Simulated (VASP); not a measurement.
# YZn (Pm-3m) in VASP: further runs

YZn is run at these levels: PBEsol; tasks: single point.

Everything below comes from runs of VASP 6.6.1. Logs are shortened: lines on timing, memory, paths and dates and some standing lists are left out, and cuts for length are marked.

## 1. The cell of the first run

Symmetry: Pm-3m, No. 221, cubic system. Conventional cell: a = 3.589 Å, b = 3.589 Å, c = 3.589 Å, α = 90.00°, β = 90.00°, γ = 90.00°. Within 4.1 Å of Y (site symmetry m-3m) lie 8 Zn at 3.11 Å and 6 Y at 3.59 Å. Within 4.1 Å of Zn (site symmetry m-3m) lie 8 Y at 3.11 Å and 6 Zn at 3.59 Å.

## 2. Single point, PBEsol

File INCAR:

```
PREC = Accurate ; ENCUT = 520
EDIFF = 1E-6 ; ISMEAR = -1
SIGMA = 0.05 ; LREAL = False
LASPH = True ; NELM = 100
ALGO = Normal ; ISIF = 2
LWAVE = False ; LCHARG = False
GGA = PS ; NBANDS = 18
```

File KPOINTS:

```
regular mesh
0
Gamma
  7 7 7
```

File POSCAR:

```
YZn
1.0
    3.5894228219      0.0000000000      0.0000000000
    0.0000000000      3.5894228219      0.0000000000
    0.0000000000      0.0000000000      3.5894228219
Y Zn
1 1
Direct
    0.0000000000      0.0000000000      0.0000000000
    0.5000000000      0.5000000000      0.5000000000
```

Potentials or basis: VASP PAW PBE potentials, release 64 (Y_sv, Zn).

Launch:

```sh
cat potpaw_PBE.64/Y_sv/POTCAR potpaw_PBE.64/Zn/POTCAR > POTCAR
mpirun -np 1 vasp_std > vasp.out
```

OUTCAR:

```text
PREC = Accurate
   ENCUT = 520
   EDIFF = 1E-6
   ISMEAR = -1
   LREAL = False
   LASPH = True
   NELM = 100
   ISIF = 2
   GGA = PS

 ion  position               nearest neighbor table
   1  0.000  0.000  0.000-   2 3.11   2 3.11   2 3.11   2 3.11   2 3.11   2 3.11   2 3.11   2 3.11

   2  0.500  0.500  0.500-   1 3.11   1 3.11   1 3.11   1 3.11   1 3.11   1 3.11   1 3.11   1 3.11

  LATTYP: Found a simple cubic cell.
 ALAT       =     3.5894228219

  Lattice vectors:

 A1 = (   3.5894228219,   0.0000000000,   0.0000000000)
 A2 = (   0.0000000000,   3.5894228219,   0.0000000000)
 A3 = (   0.0000000000,   0.0000000000,   3.5894228219)

Analysis of symmetry for initial positions (statically):
=====================================================================
 Subroutine PRICEL returns:
 Original cell was already a primitive cell.

 Routine SETGRP: Setting up the symmetry group for a
 simple cubic supercell.

 Subroutine GETGRP returns: Found 48 space group operations
 (whereof 48 operations were pure point group operations)
 out of a pool of 48 trial point group operations.

The static configuration has the point symmetry O_h .

Analysis of symmetry for dynamics (positions and initial velocities):
=====================================================================
 Subroutine PRICEL returns:
 Original cell was already a primitive cell.

 Routine SETGRP: Setting up the symmetry group for a
 simple cubic supercell.

 Subroutine GETGRP returns: Found 48 space group operations
 (whereof 48 operations were pure point group operations)
 out of a pool of 48 trial point group operations.

The dynamic configuration has the point symmetry O_h .

 Subroutine INISYM returns: Found 48 space group operations
 (whereof 48 operations are pure point group operations),
 and found     1 'primitive' translations

----------------------------------------------------------------------------------------

                                     Primitive cell

  volume of cell :      46.2460

  direct lattice vectors                    reciprocal lattice vectors
     3.589422822  0.000000000  0.000000000     0.278596323  0.000000000  0.000000000
     0.000000000  3.589422822  0.000000000     0.000000000  0.278596323  0.000000000
     0.000000000  0.000000000  3.589422822     0.000000000  0.000000000  0.278596323

  length of vectors
     3.589422822  3.589422822  3.589422822     0.278596323  0.278596323  0.278596323

  position of ions in fractional coordinates (direct lattice)
     0.000000000  0.000000000  0.000000000
     0.500000000  0.500000000  0.500000000

  ion indices of the primitive-cell ions
   primitive index   ion index
                 1           1
                 2           2

----------------------------------------------------------------------------------------

 KPOINTS: regular mesh

Automatic generation of k-mesh.
 Grid dimensions read from file:
 generate k-points for:    7    7    7

 Generating k-lattice:

  Cartesian coordinates                     Fractional coordinates (reciprocal lattice)
     0.039799475  0.000000000  0.000000000     0.142857143  0.000000000  0.000000000
     0.000000000  0.039799475  0.000000000     0.000000000  0.142857143  0.000000000
     0.000000000  0.000000000  0.039799475     0.000000000  0.000000000  0.142857143

  Length of vectors
     0.039799475  0.039799475  0.039799475

  Shift w.r.t. Gamma in fractional coordinates (k-lattice)
     0.000000000  0.000000000  0.000000000

 Subroutine IBZKPT returns following result:
 ===========================================

 Found     20 irreducible k-points:

 Following reciprocal coordinates:
            Coordinates               Weight
  0.000000  0.000000  0.000000      1.000000
  0.142857  0.000000  0.000000      6.000000
  0.285714  0.000000  0.000000      6.000000
  0.428571  0.000000  0.000000      6.000000
  0.142857  0.142857  0.000000     12.000000
  0.285714  0.142857  0.000000     24.000000
[... 12 lines left out ...]
  0.428571  0.428571  0.285714     24.000000
  0.428571  0.428571  0.428571      8.000000
   k-points           NKPTS =     20   k-points in BZ     NKDIM =     20   number of bands    NBANDS=     18
   number of dos      NEDOS =    301   number of ions     NIONS =      2
   total plane-waves  NPLWV =  21952
   dimension x,y,z NGX =    28 NGY =   28 NGZ =   28
   dimension x,y,z NGXF=    56 NGYF=   56 NGZF=   56
   ions per type =               1   1
   NGX,Y,Z   is equivalent  to a cutoff of  12.97, 12.97, 12.97 a.u.
   NGXF,Y,Z  is equivalent  to a cutoff of  25.94, 25.94, 25.94 a.u.
 SYSTEM =  unknown system
   PREC   = accura    normal or accurate (medium, high low for compatibility)
   ISTART =      0    job   : 0-new  1-cont  2-samecut
   ICHARG =      2    charge: 1-file 2-atom 10-const
   ISPIN  =      1    spin polarized calculation?
   LNONCOLLINEAR =      F non collinear calculations
   LSORBIT =      F    spin-orbit coupling
   LASPH  =      T    aspherical Exc in radial PAW
   ENCUT  =  520.0 eV  38.22 Ry    6.18 a.u.   6.67  6.67  6.67*2*pi/ulx,y,z
   NELM   =    100;   NELMIN=  2; NELMDL= -5     # of ELM steps
   EDIFF  = 0.1E-05   stopping-criterion for ELM
   LREAL  =      F    real-space projection
   EDIFFG = 0.1E-04   stopping-criterion for IOM
   NSW    =      0    number of steps for IOM
   IBRION =     -1    ionic relax: 0-MD 1-quasi-New 2-CG
   NFREE  =      0    steps in history (QN), initial steepest desc. (CG)
   ISIF   =      2    stress and relaxation
   ISYM   =      2    0-nonsym 1-usesym 2-fastsym
   POTIM  = 0.5000    time-step for ionic-motion
   TEBEG  =    0.0;   TEEND  =   0.0 temperature during run
   PSTRESS=    0.0 pullay stress
   NELECT =      23.0000    total number of electrons
   NUPDOWN=      -1.0000    fix difference up-down
   EMIN   =  10.00;   EMAX   =-10.00  energy-range for DOS
   EFERMI =   0.00;   METHOD = LEGACY
   ISMEAR =    -1;   SIGMA  =   0.05  broadening in eV -4-tet -1-fermi 0-gaus
   EFERMI_NEDOS =   21; number of points for ismear=-14 and -15
   IALGO  =     38    algorithm
   IMIX   =      4    mixing-type and parameters
     AMIX     =   0.40;   BMIX     =  1.00
     AMIX_MAG =   1.60;   BMIX_MAG =  1.00
  volume/ion in A,a.u.               =      23.12       156.04
  Fermi-wavevector in a.u.,A,eV,Ry     =   1.297058  2.451085 22.889900  1.682360
  Thomas-Fermi vector in A             =   2.428475
   LORBIT       =      0    0 simple, 1 ext, 2 COOP (PROOUT), +10 PAW based schemes
   GGA     = PS    functional components
   LHFCALC =     F    Hartree Fock is set to
   AEXX    =    0.0000 exact exchange contribution
   IVDW    =     0    specifies the selected vdW correction
   LEPSILON=     F    determine dielectric tensor
   LRPA    =     F    only Hartree local field effects (RPA)
 non-spin polarized calculation
  energy-cutoff  :      520.00
  volume of cell :       46.25
 maximum number of plane-waves:      1265
 NGX is ok and might be reduce to    28
   NGX = 13   NGY = 13   NGZ = 13

 number of electron      22.9999979 magnetization

 Free energy of the ion-electron system (eV)
  ---------------------------------------------------
  ext. energy  EPLUGINS =         0.00000000
  ---------------------------------------------------
  free energy    TOTEN  =        -9.11618209 eV

  energy without entropy =       -9.09716518  energy(sigma->0) =       -9.10667364

 E-fermi :   2.9295     XC(G=0): -10.4193

 val. band max:        2.9218094429   @ k =   0.1429   0.1429   0.0000
 cond. band min:       2.9916917268   @ k =   0.1429   0.1429   0.1429
 fundamental gap:      0.0698822839
 Fermi energy:         2.9295075738

 k-point     1 :       0.0000    0.0000    0.0000
  band No.  band energies     occupation
      1     -39.7397      2.00000
      2     -19.6114      2.00000
      3     -19.6114      2.00000
      4     -19.6114      2.00000
      5      -4.0481      2.00000
      6      -4.0481      2.00000
[... 10 lines left out ...]
     17       7.6025      0.00000
     18       7.6025      0.00000

 k-point     2 :       0.1429    0.0000    0.0000
  band No.  band energies     occupation
      1     -39.7355      2.00000
      2     -19.6745      2.00000
      3     -19.6061      2.00000
      4     -19.6061      2.00000
      5      -4.0363      2.00000
      6      -4.0151      2.00000
[... 10 lines left out ...]
     17       8.9576      0.00000
     18       8.9576      0.00000

 k-point     3 :       0.2857    0.0000    0.0000
  band No.  band energies     occupation
      1     -39.7260      2.00000
      2     -19.8132      2.00000
      3     -19.5942      2.00000
      4     -19.5942      2.00000
      5      -4.0098      2.00000
      6      -3.9443      2.00000
[... 10 lines left out ...]
     17      10.6319      0.00000
     18      10.6319      0.00000

 k-point     4 :       0.4286    0.0000    0.0000
  band No.  band energies     occupation
      1     -39.7184      2.00000
      2     -19.9214      2.00000
      3     -19.5846      2.00000
      4     -19.5846      2.00000
      5      -3.9886      2.00000
      6      -3.8937      2.00000
[... 10 lines left out ...]
     17      10.8360      0.00000
     18      12.3660      0.00000

 k-point     5 :       0.1429    0.1429    0.0000
  band No.  band energies     occupation
      1     -39.7313      2.00000
      2     -19.6725      2.00000
      3     -19.6642      2.00000
      4     -19.6007      2.00000
      5      -4.0175      2.00000
      6      -3.9884      2.00000
[... 10 lines left out ...]
     17       8.3500      0.00000
     18       9.7763      0.00000

 k-point     6 :       0.2857    0.1429    0.0000
  band No.  band energies     occupation
      1     -39.7219      2.00000
      2     -19.8054      2.00000
      3     -19.6543      2.00000
      4     -19.5887      2.00000
      5      -3.9934      2.00000
      6      -3.9253      2.00000
[... 10 lines left out ...]
     17       9.3838      0.00000
     18      11.1294      0.00000

 k-point     7 :       0.4286    0.1429    0.0000
  band No.  band energies     occupation
      1     -39.7143      2.00000
      2     -19.9120      2.00000
      3     -19.6433      2.00000
      4     -19.5791      2.00000
      5      -3.9762      2.00000
      6      -3.9316      2.00000
[... 10 lines left out ...]
     17      10.5260      0.00000
     18      11.3813      0.00000

 k-point     8 :       0.2857    0.2857    0.0000
  band No.  band energies     occupation
      1     -39.7126      2.00000
      2     -19.7934      2.00000
      3     -19.7810      2.00000
      4     -19.5765      2.00000
      5      -3.9819      2.00000
      6      -3.9691      2.00000
[... 10 lines left out ...]
     17       8.6530      0.00000
     18      11.5924      0.00000
[... 145 lines left out ...]
     17       8.6288      0.00000
     18      10.7650      0.00000

 k-point    16 :       0.4286    0.4286    0.1429
  band No.  band energies     occupation
      1     -39.6938      2.00000
      2     -19.8676      2.00000
      3     -19.8654      2.00000
      4     -19.6133      2.00000
      5      -4.0359      2.00000
      6      -3.9466      2.00000
[... 10 lines left out ...]
     17       8.4787      0.00000
     18      10.1537      0.00000

 k-point    17 :       0.2857    0.2857    0.2857
  band No.  band energies     occupation
      1     -39.6994      2.00000
      2     -19.7723      2.00000
      3     -19.7595      2.00000
      4     -19.7595      2.00000
      5      -3.9706      2.00000
      6      -3.9312      2.00000
[... 10 lines left out ...]
     17      10.0992      0.00000
     18      10.0992      0.00000

 k-point    18 :       0.4286    0.2857    0.2857
  band No.  band energies     occupation
      1     -39.6921      2.00000
      2     -19.8646      2.00000
      3     -19.7538      2.00000
      4     -19.7474      2.00000
      5      -3.9968      2.00000
      6      -3.9397      2.00000
[... 10 lines left out ...]
     17       9.0314      0.00000
     18      11.4585      0.00000

 k-point    19 :       0.4286    0.4286    0.2857
  band No.  band energies     occupation
      1     -39.6848      2.00000
      2     -19.8507      2.00000
      3     -19.8490      2.00000
      4     -19.7383      2.00000
      5      -3.9980      2.00000
      6      -3.9524      2.00000
[... 10 lines left out ...]
     17       8.9642      0.00000
     18      10.4191      0.00000

 k-point    20 :       0.4286    0.4286    0.4286
  band No.  band energies     occupation
      1     -39.6776      2.00000
      2     -19.8376      2.00000
      3     -19.8357      2.00000
      4     -19.8357      2.00000
      5      -3.9722      2.00000
      6      -3.9561      2.00000
[... 10 lines left out ...]
     17       9.5172      0.00000
     18       9.5172      0.00000

------------------------ aborting loop because EDIFF is reached ----------------------------------------

  FORCE on cell =-STRESS in cart. coord.  units (eV):
  Direction    XX          YY          ZZ          XY          YZ          ZX
  --------------------------------------------------------------------------------------
  -------------------------------------------------------------------------------------
  Total       -1.0021568     -1.0021568     -1.0021568     -0.0000000     -0.0000000     -0.0000000
  in kB      -34.7194141    -34.7194141    -34.7194141     -0.0000000     -0.0000000     -0.0000000
  external PRESSURE =     -34.7194141 kB  Pullay stress =       0.0000000 kB

 VOLUME and BASIS-vectors are now :
 -----------------------------------------------------------------------------
  energy-cutoff  :      520.00
  volume of cell :       46.25
      direct lattice vectors                 reciprocal lattice vectors
     3.589422822  0.000000000  0.000000000     0.278596323  0.000000000  0.000000000
     0.000000000  3.589422822  0.000000000     0.000000000  0.278596323  0.000000000
     0.000000000  0.000000000  3.589422822     0.000000000  0.000000000  0.278596323

 POSITION                                       TOTAL-FORCE (eV/Angst)
 -----------------------------------------------------------------------------------
      0.00000      0.00000      0.00000         0.000000      0.000000      0.000000
      1.79471      1.79471      1.79471         0.000000      0.000000      0.000000
 -----------------------------------------------------------------------------------
    total drift:                                0.000000      0.000000      0.000000

  FREE ENERGIE OF THE ION-ELECTRON SYSTEM (eV)
  ---------------------------------------------------
  free  energy   TOTEN  =        -9.1161820889 eV

  energy  without entropy=       -9.0971651833  energy(sigma->0) =       -9.10667364
```

Run time: 12 s. Hardware: 1 thread of Intel Xeon Platinum 8488C (Sapphire Rapids), shared host; peak memory 0.17 GiB.

What came out:

```yaml
Free_energy: -9.1162 eV
Pressure: -3.5 GPa
Band_gap_on_the_k_mesh: zero (an odd number of electrons rules out a gap without spin polarisation)
```

Caveat: the cell stands under tension; the PAW data sets were made with another functional, which shifts forces and pressure a little.

## 3. Single point, PBEsol

This run uses another cell than the first one, of 23.69 Å³/atom.

File INCAR:

```
ALGO = Normal
EDIFF = 1E-6
ENCUT = 520
GGA = PS
ISIF = 2
ISMEAR = -1
LASPH = True
LCHARG = False
LREAL = False
LWAVE = False
NBANDS = 18
NELM = 80
PREC = Accurate
SIGMA = 0.05
```

File KPOINTS:

```
k-points
0
Gamma
  7 7 7
```

File POSCAR:

```
YZn
1.0
    3.6183710303      0.0000000000      0.0000000000
    0.0000000000      3.6183710303      0.0000000000
    0.0000000000      0.0000000000      3.6183710303
Y Zn
1 1
Direct
    0.0000000000      0.0000000000      0.0000000000
    0.5000000000      0.5000000000      0.5000000000
```

Potentials or basis: VASP PAW PBE potentials, release 64 (Y_sv, Zn).

Launch:

```sh
cat potpaw_PBE.64/Y_sv/POTCAR potpaw_PBE.64/Zn/POTCAR > POTCAR
mpirun -np 1 vasp_std > vasp.out
```

Run time: 13 s. Hardware: 1 thread of Intel Xeon Platinum 8488C (Sapphire Rapids), shared host; peak memory 0.18 GiB.

The run converged. Its results:

| Property | Result |
| --- | --- |
| Free energy | -9.0874 eV |
| Pressure | -4.7 GPa |
| Band gap on the k mesh | zero (an odd number of electrons rules out a gap without spin polarisation) |

Levels at points of the mesh, in eV from the Fermi level:
```csv
k point,band 9,band 10,band 11,band 12,band 13,band 14
"(0.00, 0.00, 0.00)",-6.77,-6.77,0.00,0.00,4.10,4.10
```

Caveat: the cell stands under tension; the PAW data sets were made with another functional, which shifts forces and pressure a little.

[end of part 1 of 2]

The gap in the log of VASP goes by the Fermi energy; the results here count the filled bands.